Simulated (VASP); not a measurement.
# GaSi31H (a cell with a defect) in VASP: a series of runs, part 2 of 3

VASP 6.6.1.

## 3. Single point, PBE

INCAR

```
ALGO     = Normal         # electronic algorithm
EDIFF    = 1E-6           # SCF threshold, eV
ENCUT    = 400            # plane-wave cutoff, eV
GGA      = PE             # functional
GGA_COMPAT= F            
ISIF     = 2              # what is computed and relaxed
ISMEAR   = -1             # smearing method
LASPH    = T              # aspherical terms in the spheres
LCHARG   = F              # write CHGCAR
LREAL    = Auto         
LWAVE    = F              # write WAVECAR
NBANDS   = 91             # bands
NELM     = 120            # most SCF steps
PREC     = Accurate       # precision mode
SIGMA    = 0.01           # smearing width, eV
```

KPOINTS

```
k-points
0
Gamma
  1 1 1
```

POSCAR

```
GaSi31H
1.0
   -5.4697269702      5.4697269702      5.4697269702
    5.4697269702     -5.4697269702      5.4697269702
    5.4697269702      5.4697269702     -5.4697269702
Si Ga H
31 1 1
Direct
   -0.0001414709      0.0008927989      0.2522763147
   -0.0002281974      0.2526073773      0.0003980161
   -0.0038261343      0.5008740055      0.7519475092
   -0.0043513497      0.7527403701      0.5005118928
    0.2524222143      0.0027282661      0.0023227197
    0.2481701670      0.2490261221      0.7488742213
    0.2105040674      0.5009165032      0.5000878480
    0.2480444843      0.7491467723      0.2486827555
    0.4998428062      0.0008559020      0.7522619860
    0.5002083341      0.2387395608      0.5005919494
    0.5005682029      0.5008616858      0.2385183328
    0.5000240070      0.7527311235      0.0007459626
    0.7505555884     -0.0009420105      0.5004856132
    0.7438638877      0.2490442809      0.2486684495
    0.7507977032      0.5008819977     -0.0014917273
    0.7623605810      0.7629760430      0.7626971488
   -0.0011836827      0.0013007258      0.5005311495
   -0.0116242443      0.2442733813      0.2438443704
   -0.0009548912      0.5008807291      0.0005504400
    0.0047775546      0.7554669730      0.7550940875
    0.2484334613     -0.0016118160      0.2494250898
    0.2485023613      0.2499087724     -0.0018484172
    0.2457910108      0.5008812702      0.7568014785
    0.2449143822      0.7575163717      0.5004570189
    0.4984467118      0.0004813798      0.0001383282
    0.4995370663      0.2493800367      0.7516523754
    0.4994800510      0.7518451672      0.2491509879
    0.7509195503      0.0033386139      0.7519115421
    0.7501625756      0.2463067414      0.5004902510
    0.7503636349      0.5008811163      0.2457560382
    0.7510338505      0.7523795822      0.0031310000
    0.5532018093      0.5008464236      0.5007251518
    0.3677560556      0.5013769530      0.4952333921
```

Potentials or basis: VASP PAW PBE potentials, release 64 (Si, Ga_d, H).

Started as:

```
$ cat potpaw_PBE.64/Si/POTCAR potpaw_PBE.64/Ga_d/POTCAR potpaw_PBE.64/H/POTCAR > POTCAR
$ mpirun -np 1 vasp_gam > vasp.out
```

OUTCAR:

```text
EDIFF = 1E-6
   ENCUT = 400
   GGA = PE
   ISIF = 2
   ISMEAR = -1
   LASPH = T
   LREAL = Auto
   NELM = 120
   PREC = Accurate

 ion  position               nearest neighbor table
   1  1.000  0.001  0.252-  17 2.35  31 2.36  18 2.37  21 2.37
   2  1.000  0.253  0.000-  19 2.35  28 2.36  18 2.37  22 2.37
   3  0.996  0.501  0.752-  19 2.35  23 2.35  20 2.38  29 2.38
   4  0.996  0.753  0.501-  17 2.34  24 2.35  20 2.38  30 2.38
   5  0.252  0.003  0.002-  20 2.34  25 2.34  22 2.37  21 2.37
   6  0.248  0.249  0.749-  17 2.35  22 2.36  23 2.37  26 2.37
[... 24 lines left out ...]
  31  0.751  0.752  0.003-  16 2.35   1 2.36  15 2.37  12 2.37
  32  0.553  0.501  0.501-  33 1.74  10 2.36  16 2.36  11 2.37
  33  0.368  0.501  0.495-   7 1.50  32 1.74

  LATTYP: Found a body centered cubic cell.
 ALAT       =    10.9394539404

  Lattice vectors:

 A1 = (  -5.4697269702,   5.4697269702,   5.4697269702)
 A2 = (   5.4697269702,  -5.4697269702,   5.4697269702)
 A3 = (   5.4697269702,   5.4697269702,  -5.4697269702)

Analysis of symmetry for initial positions (statically):
=====================================================================
 Subroutine PRICEL returns:
 Original cell was already a primitive cell.

 Routine SETGRP: Setting up the symmetry group for a
 body centered cubic supercell.

 Subroutine GETGRP returns: Found  1 space group operations
 (whereof  1 operations were pure point group operations)
 out of a pool of 48 trial point group operations.

The static configuration has the point symmetry C_1 .

Analysis of symmetry for dynamics (positions and initial velocities):
=====================================================================
 Subroutine PRICEL returns:
 Original cell was already a primitive cell.

 Routine SETGRP: Setting up the symmetry group for a
 body centered cubic supercell.

 Subroutine GETGRP returns: Found  1 space group operations
 (whereof  1 operations were pure point group operations)
[... 164 lines left out ...]
   LORBIT       =      0    0 simple, 1 ext, 2 COOP (PROOUT), +10 PAW based schemes
   GGA     = PE    functional components
   LHFCALC =     F    Hartree Fock is set to
   AEXX    =    0.0000 exact exchange contribution
   IVDW    =     0    specifies the selected vdW correction
   LEPSILON=     F    determine dielectric tensor
   LRPA    =     F    only Hartree local field effects (RPA)
 non-spin polarized calculation
  energy-cutoff  :      400.00
  volume of cell :      654.57
 maximum number of plane-waves:      5997
 NGX is ok and might be reduce to    64
   NGX = 31   NGY = 31   NGZ = 31

 number of electron     137.9999999 magnetization

 Free energy of the ion-electron system (eV)
  ---------------------------------------------------
  ext. energy  EPLUGINS =         0.00000000
  ---------------------------------------------------
  free energy    TOTEN  =      -168.85134903 eV

  energy without entropy =     -168.85134903  energy(sigma->0) =     -168.85134903

 E-fermi :   5.9520     XC(G=0):  -9.3302

 val. band max:        5.7179661721   @ k =   0.0000   0.0000   0.0000
 cond. band min:       6.1792074487   @ k =   0.0000   0.0000   0.0000
 fundamental gap:      0.4612412766
 Fermi energy:         5.9519650131

 k-point     1 :       0.0000    0.0000    0.0000
  band No.  band energies     occupation
      1      -8.9616      2.00000
      2      -8.8165      2.00000
      3      -8.8162      2.00000
      4      -8.7233      2.00000
      5      -8.7229      2.00000
      6      -6.2272      2.00000
[... 73 lines left out ...]
     80       8.0441      0.00000
     81       8.0787      0.00000
 [bands above 81 left out]

------------------------ aborting loop because EDIFF is reached ----------------------------------------

  FORCE on cell =-STRESS in cart. coord.  units (eV):
  Direction    XX          YY          ZZ          XY          YZ          ZX
  --------------------------------------------------------------------------------------
  -------------------------------------------------------------------------------------
  Total       10.8060010     10.9251861     10.7965837     -1.3103757      1.3034714     -1.1983282
  in kB       26.4495720     26.7412984     26.4265216     -3.2073732      3.1904736     -2.9331173
  external PRESSURE =      26.5391307 kB  Pullay stress =       0.0000000 kB

 VOLUME and BASIS-vectors are now :
 -----------------------------------------------------------------------------
  energy-cutoff  :      400.00
  volume of cell :      654.57
      direct lattice vectors                 reciprocal lattice vectors
    -5.469726970  5.469726970  5.469726970     0.000000000  0.091412241  0.091412241
     5.469726970 -5.469726970  5.469726970     0.091412241  0.000000000  0.091412241
     5.469726970  5.469726970 -5.469726970     0.091412241  0.091412241  0.000000000

 POSITION                                       TOTAL-FORCE (eV/Angst)
 -----------------------------------------------------------------------------------
     -4.08419      6.84395      4.09395         0.023336     -0.012668      0.015122
     -4.08461      4.08896      6.84800         0.028428      0.015945     -0.014945
      1.40379      6.82210      4.07550         0.000098     -0.037154      0.000496
      1.40902      4.06631      6.82555         0.011590     -0.006030     -0.040111
     -1.35305      1.37846      1.38290         0.042656      0.053706      0.058599
      4.10082      4.09146     -1.37661         0.013755     -0.025878      0.013375
[... 25 lines left out ...]
      2.45246      3.02520      3.02653        -0.057502      0.061450      0.056478
      3.43966      1.97792      2.04513         0.057895     -0.064057     -0.057200
 -----------------------------------------------------------------------------------
    total drift:                               -0.003761      0.000567     -0.003121

  FREE ENERGIE OF THE ION-ELECTRON SYSTEM (eV)
  ---------------------------------------------------
  free  energy   TOTEN  =      -168.8513490327 eV

  energy  without entropy=     -168.8513490326  energy(sigma->0) =     -168.85134903
```

OSZICAR:

```text
N       E                     dE             d eps       ncg     rms          rms(c)
DAV:   1     0.770469645294E+03    0.77047E+03   -0.51994E+04   182   0.116E+03
DAV:   2    -0.688767018955E+02   -0.83935E+03   -0.78872E+03   246   0.243E+02
DAV:   3    -0.167601975435E+03   -0.98725E+02   -0.93096E+02   217   0.853E+01
DAV:   4    -0.172392596747E+03   -0.47906E+01   -0.47264E+01   220   0.207E+01
DAV:   5    -0.172565682536E+03   -0.17309E+00   -0.17161E+00   244   0.392E+00    0.200E+01
DAV:   6    -0.169948507261E+03    0.26172E+01   -0.17278E+00   228   0.412E+00    0.122E+01
DAV:   7    -0.168820500237E+03    0.11280E+01   -0.34787E+00   220   0.441E+00    0.992E-01
DAV:   8    -0.168840912651E+03   -0.20412E-01   -0.28450E-01   225   0.178E+00    0.605E-01
DAV:   9    -0.168847149973E+03   -0.62373E-02   -0.21178E-02   212   0.429E-01    0.316E-01
DAV:  10    -0.168849999996E+03   -0.28500E-02   -0.47652E-03   209   0.175E-01    0.135E-01
DAV:  11    -0.168851223910E+03   -0.12239E-02   -0.12056E-03   196   0.991E-02    0.471E-02
DAV:  12    -0.168851335205E+03   -0.11129E-03   -0.14473E-04   236   0.393E-02    0.171E-02
DAV:  13    -0.168851347108E+03   -0.11903E-04   -0.30937E-05   204   0.162E-02    0.548E-03
DAV:  14    -0.168851348307E+03   -0.11989E-05   -0.20062E-06   166   0.395E-03    0.175E-03
DAV:  15    -0.168851349033E+03   -0.72560E-06   -0.10372E-06   124   0.288E-03
   1 F= -.16885135E+03 E0= -.16885135E+03  d E =-.136725E-09
```

stdout:

```text
POSCAR found type information on POSCAR SiGaH
 POSCAR found :  3 types and      33 ions
 scaLAPACK will be used
 LDA part: xc-table for (Slater+PW92), standard interpolation
 POSCAR, INCAR and KPOINTS ok, starting setup
 FFT: planning ... GRIDC
 FFT: planning ... GRID_SOFT
 FFT: planning ... GRID
 WAVECAR not read
 entering main loop
```

Wall time 2.7 min (1 thread of Intel Xeon 8481C, shared host); peak memory 0.55 GiB.

Results:

| Item | Value |
| --- | --- |
| Free energy | -168.8513 eV |
| Pressure | 2.7 GPa |
| Largest force | 0.117 eV/Å |

Forces in eV/Å, atoms in the order of the input:
```
Si   0.023 -0.013  0.015
Si   0.028  0.016 -0.015
Si   0.000 -0.037  0.000
Si   0.012 -0.006 -0.040
Si   0.043  0.054  0.059
Si   0.014 -0.026  0.013
Si  -0.070  0.061  0.070
Si   0.014  0.014 -0.029
Si  -0.015 -0.013 -0.024
Si  -0.001  0.006  0.014
Si  -0.008  0.014  0.008
Si  -0.014 -0.024 -0.014
Si  -0.059  0.056 -0.042
Si   0.042 -0.005 -0.011
Si  -0.061 -0.052  0.062
Si  -0.014  0.007  0.001
Si  -0.023  0.021  0.017
Si   0.000  0.007  0.000
Si  -0.025  0.014  0.025
Si  -0.029 -0.024 -0.031
Si   0.039 -0.003 -0.011
Si   0.045 -0.013 -0.003
Si  -0.010  0.001  0.010
Si   0.000  0.006  0.001
Si  -0.017  0.021  0.024
Si   0.002 -0.037 -0.018
Si   0.002 -0.011 -0.045
Si   0.010 -0.003 -0.040
Si   0.032 -0.025  0.030
Si   0.022  0.034 -0.023
Si   0.018 -0.038 -0.003
Ga  -0.058  0.061  0.056
H    0.058 -0.064 -0.057
```

Stress tensor (GPa, compression positive):
```
 2.64 -0.32 -0.29
-0.32  2.67  0.32
-0.29  0.32  2.64
```

Caveat: the k points lie up to 0.81 Å⁻¹ apart, too coarse for converged energies, forces and pressures.

(Part 2 of 3 ends here.)
